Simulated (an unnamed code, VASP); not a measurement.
## GeP3 (GeP3 monolayer (from R-3m)) in two plane-wave programs

Aim: how closely do two programs agree when they are given the same cell, functional and k mesh? Of the first pair: The structure shown is the start of the unnamed-code relaxation below; VASP solves that cell, so the two are compared at the walk's first step.

Calculated with the unnamed code; plane waves, with VASP 6.6.1 beside it; LDA.

## 1. Set-up

The cell holds 8 atoms: 2 Ge and 6 P. Cell: a = 7.050 Å, b = 7.050 Å, c = 26.356 Å, α = 90.0°, β = 90.0°, γ = 120.0°. Vacuum lies along c. The height across the vacuum is the one that the program set for its solve, not the one typed.

## 2. The unnamed code: relaxation, LDA

The unnamed code runs on its default PAW (the set named soft_2) files.

The two programs are compared at the cell with which this relaxation starts, whose forces are those of its first step.

input.yaml

```yaml
crystal:
  lattice:
    - [7.05, 0.0, 0.0]
    - [-3.525, 6.105479, 0.0]
    - [0.0, 0.0, 25.277917]
  atoms:
    - { symbol: Ge, position: [1.0, 0.0, 0.4747227] }
    - { symbol: Ge, position: [0.3333333, 0.6666667, 0.5252773] }
    - { symbol: P, position: [0.3633333, 0.1816667, 0.5201695] }
    - { symbol: P, position: [0.8183333, 0.6366667, 0.5201695] }
    - { symbol: P, position: [0.8183333, 0.1816667, 0.5201695] }
    - { symbol: P, position: [0.97, 0.485, 0.4798305] }
    - { symbol: P, position: [0.515, 0.485, 0.4798305] }
    - { symbol: P, position: [0.515, 0.03, 0.4798305] }
  periodic: [true, true, false]
basis:
  ecutwfc: 420
  xc_grid: 2
hamiltonian:
  xc: lda
kpoints:
  mp_grid: { grid: [6, 6, 1] }
scf:
  occupations: { method: fermi_dirac, width: 0.02 }
  max_iter: 100
relax:
  f_tol: 0.005
  max_steps: 60
  cell: {}
output:
  forces: true
checkpoint:
  write: "../cell.run"
  compress: false
  write_wavefunctions: false
  write_every: 100000
```

Launch:

```
$ dft run input.yaml --threads 4 --pin off --max-ram 10362MiB --backend cpu --events-out ev --progress --plain --runs-dir out
```

Numbers of over 12 decimals in the logs are rounded to 6 here.

Output:

```text
Warning: crystal.periodic: the lattice vector that does not repeat stood 0.000° off the slab's normal, 25.278 Å along it as the deck builds it. The run solves the slab on a vector along the normal, 26.356 Å long, with every atom where it was (on the deck's vector they left 24.00 Å outside them, and the widest stretch free of ions among them is 1.02 Å). A fractional position that the run reports is one of the run's ce [...]
crystal.periodic: the lattice vector that does not repeat stood 0.000° off the slab's normal, 25.278 Å along it as the deck builds it. The run solves the slab on a vector along the normal, 26.356 Å long, with every atom where it was (on the deck's vector they left 24.00 Å outside them, and the widest stretch free of ions among them is 1.02 Å). A fractional position that the run reports is one of the run's cell, which [...]
Engine: dft, x86_64-unknown-linux-gnu
Pseudopotentials: kind: paw
Pseudopotential: Ge, paw, valence charge 14, recommended cutoff 420 eV (normal), Ge.paw
Pseudopotential: P, paw, valence charge 5, recommended cutoff 420 eV (normal), P.paw
Functional definition: SPW92
  exchange = slater_x
  correlation = pw_c
Crystal: 8 atoms, lattice volume = 1134.451 Å³
Basis set: ecut = 420 eV, 22211 PW (Γ), exchange–correlation on 96×96×360 points (8 copies of the dense FFT grid, shifted against one another)
Bands: 37, of which v1, the nominal top of the filled ones, is band 29 counted from 1 (28 counted from 0)
Symmetry: 12 space group operations
Space group: P-3m1 (ITA 164), of the structure as read, at distance tolerance 1.0e-4 Å
k-points: 7 of 36
Non-local potential: Ge, projectors of the file, l = 0: 2, l = 1: 2, l = 2: 3, l = 3: 1
Non-local potential: P, projectors of the file, l = 0: 2, l = 1: 2, l = 2: 2
PAW form: soft (Blöchl's): semilocal exchange-correlation on the pseudo side does not see the compensation charge
PAW frozen core: Ge, regenerated for the run's functional, and the local potential with it (the file was generated under x = pbe(κ = 0.804, μ = 0.219515), c = pbe(β = 0.066725))
PAW frozen core: P, regenerated for the run's functional, and the local potential with it (the file was generated under x = pbe(κ = 0.804, μ = 0.219515), c = pbe(β = 0.066725))
PAW one-centre angular grid: Ge, 590 points (default); XC on 64 Gauss nodes
[...]
iter 1 solved again at ethr=1.56e-5 eV; its pass at ethr=3.10e-3 eV (dr2=9.05e-3 eV) is discarded
SCF iter   1: F=—  HF=-12784.444757 eV  |F-HF|=—  |Δ(HF+E_count)|=         —  Δρ=1.19e-3  dr2=9.24e-3  ethr=1.56e-5  ⟨swp⟩=5.9  Hψ=2068  notcnv=0
preconditioner: auto → LDOS  [metal: Δε(μ)=0.025 eV  Ē_g=8.338 eV  σ=0.020 eV  W_gap=0.30  n_scr=80 (ndim 8)  ℏωp=7.0 eV  f_vac=0.783  D(μ)=14.09/eV (n_scr^D=66)  β→1.0]
SCF iter   2: F=—  HF=-12784.443333 eV  |F-HF|=—  |Δ(HF+E_count)|=   1.42e-3  Δρ=3.59e-4  dr2=2.03e-3  ethr=1.56e-5  ⟨swp⟩=2.6  Hψ=453  notcnv=0
SCF iter   3: F=—  HF=-12784.442981 eV  |F-HF|=—  |Δ(HF+E_count)|=   3.52e-4  Δρ=1.58e-4  dr2=7.94e-4  ethr=3.50e-6  ⟨swp⟩=3.0  Hψ=607  notcnv=0
SCF iter   4: F=—  HF=-12784.442876 eV  |F-HF|=—  |Δ(HF+E_count)|=   1.05e-4  Δρ=9.78e-5  dr2=3.06e-4  ethr=1.37e-6  ⟨swp⟩=2.6  Hψ=518  notcnv=0
SCF iter   5: F=—  HF=-12784.442920 eV  |F-HF|=—  |Δ(HF+E_count)|=   4.39e-5  Δρ=7.41e-5  dr2=1.85e-4  ethr=5.28e-7  ⟨swp⟩=1.9  Hψ=336  notcnv=0
SCF iter   6: F=—  HF=-12784.442886 eV  |F-HF|=—  |Δ(HF+E_count)|=   3.44e-5  Δρ=3.76e-5  dr2=4.75e-5  ethr=3.19e-7  ⟨swp⟩=3.1  Hψ=512  notcnv=0
SCF iter   7: F=—  HF=-12784.442878 eV  |F-HF|=—  |Δ(HF+E_count)|=   7.20e-6  Δρ=1.83e-5  dr2=6.13e-6  ethr=8.19e-8  ⟨swp⟩=2.7  Hψ=521  notcnv=0
SCF iter   8: F=—  HF=-12784.442878 eV  |F-HF|=—  |Δ(HF+E_count)|=   8.91e-7  Δρ=7.28e-6  dr2=1.33e-6  ethr=1.06e-8  ⟨swp⟩=2.9  Hψ=524  notcnv=0
SCF iter   9: F=-12784.442878 eV  HF=-12784.442877 eV  |F-HF|=1.26e-7  |Δ(HF+E_count)|=   1.06e-7  Δρ=1.81e-6  dr2=1.12e-7  ethr=7.11e-10  ⟨swp⟩=6.9  Hψ=1210  notcnv=0
SCF 6 converged in 9 iterations: F = -12784.442878 eV  dr2 = 1.12e-7
relax step   6: F+E_penalty+E_count = -12784.44287757 eV  Δ(F+E_penalty+E_count) = -1.221e-2 eV  max|allowed force component| = 1.272e-2 eV/Å  Δτ_max = 0.0748 Å  P = +0.020 N/m  Ω = 1064.566 Å³  energy of the carried Pulay correction = +2.767e-3 eV  fix = [c, alpha, beta]  reactions: c +0.000 N/m  (9 SCF iters, dr2 threshold 4.12e-7 eV, accepted)
[...]
relax step   7: F+E_penalty+E_count = -12784.44295301 eV  Δ(F+E_penalty+E_count) = -7.544e-5 eV  max|allowed force component| = 1.053e-3 eV/Å  Δτ_max = 0.0050 Å  P = -0.003 N/m  Ω = 1065.202 Å³  energy of the carried Pulay correction = +2.741e-3 eV  fix = [c, alpha, beta]  reactions: c -0.000 N/m  (9 SCF iters, dr2 threshold 1.01e-8 eV, accepted)
[...]
relax step   8: F+E_penalty+E_count = -12784.44088760 eV  Δ(F+E_penalty+E_count) = +2.065e-3 eV  max|allowed force component| = 1.331e-3 eV/Å  Δτ_max = 0.0000 Å  P = -0.009 N/m  Ω = 1065.202 Å³  fix = [c, alpha, beta]  reactions: c -0.000 N/m  stress off target by 8.87e-3 N/m on what of the cell is left free  SCF on the basis re-selected at this cell (its energy is not comparable with the rows above)  (8 SCF iters)
basis re-selected at this cell: Δ(F+E_penalty+E_count) = +2.065e-3 eV, ΔP = -0.006 N/m vs the last step (what re-selecting the basis moved, of the pressure what is left beyond the Pulay correction that the steps carried, after the strain that the cell walked since its last selection, with what the two solves' SCF thresholds leave and, on support functions, any second-order correction that the steps lacked; it is no m [...]
SCF converged after 8 iterations
Free energy (F): -12784.440888 eV
Harris-Foulkes:  -12784.440888 eV  (|F-HF|=6.18e-11)
Internal energy: -12784.424493 eV  (E = F + TS)
E sigma→0 (E₀):  -12784.432690 eV
Entropy (-TS):   -0.016395 eV (-2.049 meV/atom)
Fermi energy:    -5.159755 eV
--- Per-component energies (eV) ---
  E_band       = -1011.669602
  E_kinetic    = 643.409312
  E_local      = -48817.230926  (includes V_loc(G=0)·N_el)
  E_nonlocal   = 1052.967114
  E_hartree    = 23638.415368
  E_xc         = -513.390430
  E_vxc        = -490.073095  (∫ρ·V_xc dr)
  E_paw        = -7119.606413  (= ΣΔE_a)
  E_vpaw       = -677.573527  (= ΣTr[D̂ρ^β])
  E_aug_tail   = 0.000557  (compensation charges beyond the density's cutoff)
  E_ewald      = 18326.490163
  E_core_change = 4.520761  (= ΣΔE_core)
  E_smearing   = -0.016395  (= −TS)
  E_closure    = 0.000000  (closes the sum)
  Σ components = -12784.440888   (vs F -12784.440888, Δ=0.00e0)
--- Forces (eV/Å), atoms counted from 1 ---
  atom   1  Ge     0.00000000     0.00000000    -0.00114464
  atom   2  Ge    -0.00000000    -0.00000000     0.00114464
  atom   3  P      0.00034871     0.00020133     0.00133148
  atom   4  P      0.00000000    -0.00040265     0.00133148
  atom   5  P     -0.00034871     0.00020133     0.00133148
  atom   6  P     -0.00034871    -0.00020133    -0.00133148
  atom   7  P      0.00034871    -0.00020133    -0.00133148
  atom   8  P     -0.00000000     0.00040265    -0.00133148
  max |Σ_I F_I| component: 9.32e-18 eV/Å
--- 2D stress c σ (N/m, compression-positive) ---
       -0.008870       0.000000       0.000000
        0.000000      -0.008870       0.000000
        0.000000       0.000000      -0.000000
  P = ½ c Tr σ = -0.0089 N/m
--- Relaxed structure (7 steps of the walk, 6 accepted, 1 SCFs on fresh bases) ---
  F+E_penalty+E_count = -12784.44088760 eV   max|allowed force component| = 1.331e-3 eV/Å   (the final SCF, on the basis selected at the relaxed cell)
  cell:  # Å, volume = 1065.2023 Å³
    - [6.831442, 0, 0]
    - [-3.415721, 5.916202, 0]
    - [0, 0, 26.355830]
  atoms:
    - { symbol: Ge, position: [1.0, -1.158584291764188e-17, 0.465170] }
    - { symbol: Ge, position: [0.333333, 0.666667, 0.493931] }
    - { symbol: P, position: [0.358324, 0.179162, 0.503240] }
    - { symbol: P, position: [0.820838, 0.641676, 0.503240] }
    - { symbol: P, position: [0.820838, 0.179162, 0.503240] }
    - { symbol: P, position: [0.975009, 0.487505, 0.455862] }
    - { symbol: P, position: [0.512495, 0.487505, 0.455862] }
    - { symbol: P, position: [0.512495, 0.024991, 0.455862] }
```

Run time: 2.4 min. Hardware: 4 threads of AMD EPYC 7571, shared host; peak memory 1.6 GiB.

The column dr2 measures how far the density is from self-consistency, as an energy; F and HF (Harris–Foulkes) agree once it is small.

## 3. VASP: single point, LDA, start cell, pair 1

The same cell, functional (in two slightly different forms), mesh and smearing now go to VASP, with its own data sets.

Lines of VASP's logs that name or quote its potential files are left out.

INCAR

```
SYSTEM = GeP3
PREC = Accurate
ENCUT = 410
EDIFF = 1E-06
NELM = 120
ISMEAR = -1
SIGMA = 0.02
LREAL = .FALSE.
ALGO = Normal
GGA = PW92
NBANDS = 37
LORBIT = 11
LWAVE = .FALSE.
LCHARG = .FALSE.
ISIF = 2
LDIPOL = .TRUE.
IDIPOL = 3
DIPOL = 0.5 0.5 0.48
LVHAR = .TRUE.
LASPH = .TRUE.
GGA_COMPAT = .FALSE.
NELMDL = -8
KPAR = 2
```

POSCAR

```
GeP3
1.0
    7.0500000000      0.0000000000      0.0000000000
   -3.5250000000      6.1054790000      0.0000000000
    0.0000000000      0.0000000000     26.3558300000
Ge P
2 6
Direct
    0.9999999453      0.9999999727      0.4553072698
    0.3333332787      0.6666666393      0.5037942649
    0.3633332757      0.1816666378      0.4988953488
    0.8183332802      0.6366666423      0.4988953488
    0.8183332802      0.1816666378      0.4988953488
    0.9699999483      0.4849999742      0.4602061859
    0.5149999438      0.4849999742      0.4602061859
    0.5149999438      0.0299999697      0.4602061859
```

KPOINTS

```
Automatic mesh
0
Gamma
6 6 1
0 0 0
```

The projector-augmented-wave data sets are Ge_d and P (LDA family, release 64).

Launch:

```
$ mpirun -np 2 vasp_std
```

Output:

```text
[banner, memory and clock lines left out]
running    2 mpi-ranks, on    1 nodes
 distrk:  each k-point on    1 cores,    2 groups
 distr:  one band on    1 cores,    1 groups

 POSCAR found type information on POSCAR GeP
 POSCAR found :  2 types and       8 ions
|                                                                             |
|               ----> ADVICE to this user running VASP <----                  |
|                                                                             |
|     You enforced a specific xc type in the INCAR file but a different       |
|     [... a line on the potential file left out ...]
|     I HOPE YOU KNOW WHAT YOU ARE DOING!                                     |
|                                                                             |

 LDA part: xc-table for (Slater(with rela. corr.)+PW92), standard interpolation
 POSCAR, INCAR and KPOINTS ok, starting setup
 FFT: planning ... GRIDC
 FFT: planning ... GRID_SOFT
 FFT: planning ... GRID
 WAVECAR not read
 entering main loop
       N       E                     dE             d eps       ncg     rms          rms(c)
DAV:   1     0.380052233321E+03    0.38005E+03   -0.20098E+04   630   0.102E+03
DAV:   2     0.138234670035E+02   -0.36623E+03   -0.35973E+03   776   0.221E+02
DAV:   3    -0.417073570467E+02   -0.55531E+02   -0.55280E+02   687   0.100E+02
DAV:   4    -0.438561558331E+02   -0.21488E+01   -0.21336E+01   652   0.253E+01
DAV:   5    -0.439505412538E+02   -0.94385E-01   -0.94275E-01   823   0.506E+00
DAV:   6    -0.439519047218E+02   -0.13635E-02   -0.13629E-02   748   0.557E-01
DAV:   7    -0.439519904001E+02   -0.85678E-04   -0.85674E-04   836   0.125E-01
DAV:   8    -0.439519919045E+02   -0.15044E-05   -0.15048E-05   716   0.173E-02    0.138E+01
DAV:   9    -0.431441037983E+02    0.80789E+00   -0.21814E+00   711   0.607E+00    0.786E+00
DAV:  10    -0.429728880566E+02    0.17122E+00   -0.82762E-01   610   0.383E+00    0.174E+00
DAV:  11    -0.429697036197E+02    0.31844E-02   -0.58932E-02   692   0.119E+00    0.441E-01
DAV:  12    -0.429666539578E+02    0.30497E-02   -0.98170E-03   642   0.460E-01    0.235E-01
DAV:  13    -0.429670698170E+02   -0.41586E-03   -0.37835E-03   668   0.258E-01    0.106E-01
DAV:  14    -0.429674571698E+02   -0.38735E-03   -0.71853E-04   618   0.113E-01    0.514E-02
[...]
DAV:  20    -0.429700697809E+02   -0.53735E-04   -0.25484E-06   471   0.522E-03    0.721E-03
DAV:  21    -0.429701678067E+02   -0.98026E-04   -0.73557E-06   477   0.527E-03    0.393E-03
DAV:  22    -0.429701847499E+02   -0.16943E-04   -0.46948E-07   458   0.217E-03    0.269E-03
DAV:  23    -0.429702061522E+02   -0.21402E-04   -0.71570E-07   400   0.201E-03    0.537E-04
DAV:  24    -0.429702167106E+02   -0.10558E-04   -0.37426E-07   437   0.145E-03    0.562E-04
DAV:  25    -0.429702218031E+02   -0.50925E-05   -0.15251E-07   410   0.837E-04    0.489E-04
DAV:  26    -0.429702231767E+02   -0.13736E-05   -0.23225E-08   344   0.543E-04    0.149E-04
DAV:  27    -0.429702236254E+02   -0.44871E-06   -0.12355E-08   334   0.391E-04
   1 F= -.42970224E+02 E0= -.42960641E+02  d E =-.191646E-01
```

Hardware: 2 MPI ranks of Intel Xeon Platinum 8259CL at 2.50GHz (Skylake/Cascade Lake), shared host.

Parts of OUTCAR (step 3):

```text
ion  position               nearest neighbor table
   1  1.000  1.000  0.455-   4 2.50   5 2.50   3 2.50
   2  0.333  0.667  0.504-   8 2.50   7 2.50   6 2.50
   3  0.363  0.182  0.499-   7 2.11   8 2.11   1 2.50
   4  0.818  0.637  0.499-   6 2.11   7 2.11   1 2.50
   5  0.818  0.182  0.499-   6 2.11   8 2.11   1 2.50
   6  0.970  0.485  0.460-   5 2.11   4 2.11   2 2.50
   7  0.515  0.485  0.460-   3 2.11   4 2.11   2 2.50
   8  0.515  0.030  0.460-   3 2.11   5 2.11   2 2.50

  LATTYP: Found a hexagonal cell.
 ALAT       =     7.0500000000
 C/A-ratio  =     3.7384156028

 Subroutine GETGRP returns: Found 12 space group operations
 (whereof  6 operations were pure point group operations)

The static configuration has the point symmetry C_3v.
 The point group associated with its full space group is D_3d.

 Found      7 irreducible k-points:

   k-points           NKPTS =      7   k-points in BZ     NKDIM =      7   number of bands    NBANDS=     37

   dimension x,y,z NGX =    48 NGY =   48 NGZ =  180
   dimension x,y,z NGXF=    96 NGYF=   96 NGZF=  360

   ENCUT  =  410.0 eV  30.13 Ry    5.49 a.u.  11.64 11.64 43.51*2*pi/ulx,y,z

   NELECT =      58.0000    total number of electrons

 k-points in reciprocal lattice and weights: Automatic mesh
   0.00000000  0.00000000  0.00000000       0.028
   0.16666667 -0.00000000  0.00000000       0.167
   0.33333333 -0.00000000  0.00000000       0.167
   0.50000000 -0.00000000  0.00000000       0.083
   0.16666667  0.16666667  0.00000000       0.167
   0.33333333  0.16666667  0.00000000       0.333
   0.33333333  0.33333333  0.00000000       0.056

 dipolmoment           0.000000      0.000000      0.000004 electrons x Angstroem

 average (electrostatic) potential at core
       1 -83.5580       2 -83.5580       3 -93.4678       4 -93.4678       5 -93.4678
       6 -93.4678       7 -93.4678       8 -93.4678

 E-fermi :  -3.7309

 k-point     1 :       0.0000    0.0000    0.0000
  band No.  band energies     occupation
    ...
     26      -4.9050      2.00000
     27      -4.9050      2.00000
     28      -4.7819      2.00000
     29      -4.7819      2.00000
     30      -3.9133      1.99978
     31      -2.5887      0.00000
     32      -2.2622      0.00000
     33      -2.2622      0.00000
     34      -1.7503      0.00000
     35      -0.4357      0.00000
    ...

 k-point     2 :       0.1667   -0.0000    0.0000
  band No.  band energies     occupation
    ...
     26      -4.8946      2.00000
     27      -4.8413      2.00000
     28      -4.6184      2.00000
     29      -4.5210      2.00000
     30      -3.8418      1.99224
     31      -2.4240      0.00000
     32      -1.9169      0.00000
     33      -1.7832      0.00000
     34      -1.2577      0.00000
     35      -0.4273      0.00000
    ...

 k-point     3 :       0.3333   -0.0000    0.0000
  band No.  band energies     occupation
    ...
     25      -6.2138      2.00000
     26      -5.1325      2.00000
     27      -4.7019      2.00000
     28      -4.2767      2.00000
     29      -3.9721      1.99999
     30      -3.6979      0.32203
     31      -2.3771      0.00000
     32      -1.5980      0.00000
     33      -0.8278      0.00000
     34      -0.7324      0.00000
    ...

  Total       -1.0370915     -1.0370915      2.2833266      0.0000000      0.0000000      0.0000000
  in kB       -1.4646778     -1.4646778      3.2247278      0.0000000      0.0000000      0.0000000
  external PRESSURE =       0.0984574 kB  Pullay stress =       0.0000000 kB

  energy-cutoff  :      410.00
  volume of cell :     1134.45
      direct lattice vectors                 reciprocal lattice vectors
     7.050000000  0.000000000  0.000000000     0.141843972  0.081893657  0.000000000
    -3.525000000  6.105479000  0.000000000     0.000000000  0.163787313  0.000000000
     0.000000000  0.000000000 26.355830000     0.000000000  0.000000000  0.037942269

 POSITION                                       TOTAL-FORCE (eV/Angst)
 -----------------------------------------------------------------------------------
      3.52500      6.10548     12.00000         0.000000     -0.000000      0.586979
     -0.00000      4.07032     13.27792         0.000000     -0.000000     -0.586979
      1.92112      1.10916     13.14880        -1.299774     -0.750425      1.034492
      3.52500      3.88715     13.14880         0.000000      1.500850      1.034492
      5.12887      1.10916     13.14880         1.299774     -0.750425      1.034492
      5.12887      2.96116     12.12912         1.299774      0.750425     -1.034492
      1.92112      2.96116     12.12912        -1.299774      0.750425     -1.034492
      3.52500      0.18316     12.12912         0.000000     -1.500850     -1.034492
 -----------------------------------------------------------------------------------
    total drift:                                0.000668      0.000385     -0.000263

  FREE ENERGIE OF THE ION-ELECTRON SYSTEM (eV)
  ---------------------------------------------------
  free  energy   TOTEN  =       -42.9702236254 eV

  energy  without entropy=      -42.9510590307  energy(sigma->0) =      -42.96064133

 vacuum level on the upper side and lower side of the slab         1.507         1.507

 total charge
# of ion       s       p       d       tot
------------------------------------------
    1        1.252   0.966  10.008  12.226
    2        1.252   0.966  10.008  12.226
    3        1.078   1.431   0.000   2.509
    4        1.078   1.431   0.000   2.509
    5        1.078   1.431   0.000   2.509
    6        1.078   1.431   0.000   2.509
    7        1.078   1.431   0.000   2.509
    8        1.078   1.431   0.000   2.509
--------------------------------------------------
tot          8.971  10.518  20.015  39.504

[... 3 further parts left out ...]
```

(Part 1 of 2 ends here.)

[Lines on the potential files, build, host, timing and source positions are cut from VASP's logs without a mark.]

[Logs are printed without paths, hosts, clocks, repeated set-up lines and the standing remarks that a program may print on its own settings, such as how far it seeks lower states.]

[Hosts, paths, dates, database ids (printed as entryN), source tags and the programs' standing remarks are cut or masked in the printed files.]

[VASP runs that did not converge can be left out without a line of their own.]
